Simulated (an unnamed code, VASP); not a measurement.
# ZnPt3: VASP beside the unnamed code

The input INCAR:

```
SYSTEM = ZnPt3
ALGO = Fast
EDIFF = 1E-7
ENCUT = 520
GGA = PS
ISIF = 2
ISMEAR = 0
LASPH = .True.
LCHARG = .False.
LREAL = .False.
LWAVE = .False.
NBANDS = 29
NELM = 80
PREC = Accurate
SIGMA = 0.15
```

KPOINTS

```
k-points
0
Gamma
  12 12 12
  0 0 0
```

File POSCAR:

```
ZnPt3
1.0
    3.9795000678      0.0000000000      0.0000000000
    0.0000000000      3.9795000678      0.0000000000
    0.0000000000      0.0000000000      3.6730785626
Zn Pt
1 3
Direct
    0.0000000000      0.0000000000      0.0000000000
    0.0000000000      0.5000000000      0.5000000000
    0.5000000000      0.0000000000      0.5000000000
    0.5000000000      0.5000000000      0.0000000000
```

Input for the unnamed code:

```yaml
crystal:
  lattice:
    - [3.9795000678, 0.0, 0.0]
    - [0.0, 3.9795000678, 0.0]
    - [0.0, 0.0, 3.6730785626]
  atoms:
    - { symbol: Zn, position: [0.0, 0.0, 0.0] }
    - { symbol: Pt, position: [0.0, 0.5, 0.5] }
    - { symbol: Pt, position: [0.5, 0.0, 0.5] }
    - { symbol: Pt, position: [0.5, 0.5, 0.0] }
basis:
  ecutwfc: 520.0
kpoints:
  mp_grid: { grid: [12, 12, 12] }
hamiltonian:
  xc: pbesol
scf:
  occupations: { method: gaussian, width: 0.15 }
output:
  forces: true
  stress: true
  eigenvalues: true
```

Alike in both runs: task single point; functional PBEsol; k mesh 12 × 12 × 12; occupations gaussian, width 0.15 eV; no spin polarisation.

|  | VASP | unnamed code |
| --- | --- | --- |
| version | VASP 6.6.1 | unnamed code |
| potentials or method | VASP PAW PBE potentials, release 64 (Zn, Pt), cutoff 520 eV | scalar-relativistic, plane waves, PAW |
| valence electrons in the cell | 42 | 66 |

|  | VASP | unnamed code | unnamed code less VASP |
| --- | --- | --- | --- |
| gap on the k mesh at the Fermi level (eV) | none | none | - |
| pressure (GPa) | 0.6 | 0.6 | -0.02 |
| traceless stress, the component that is largest in VASP (GPa) | 4.25 | 4.25 | +0.006 |

VASP's potentials were made for PBE, not for PBEsol. A gap of «none» marks a metal or a gap that the smearing closes. With one functional, cell and mesh, what is left measures potentials, basis and numerics. VASP's potentials hold 42 valence electrons a cell and the unnamed code's 66, so a difference there can come from the potentials and not from the codes.

Spin-orbit coupling is off throughout.

How long it took:

|  | VASP | unnamed code |
| --- | --- | --- |
| wall time | not given | 11 s |
| run on | 1 core | 2 threads |
| processor | virtual AMD Turin | Arm Neoverse V2 |
| launch command | `mpirun -np 1 vasp_std > vasp.out` | `dft run input.yaml --threads 2 --pin off --max-ram 4096MiB --backend cpu --events-out ev --progress --plain --runs-dir out` |

Each run was timed once on a host shared with other jobs, which can slow it. A run may also have computed things that aren't shown. The unnamed code was a development build.
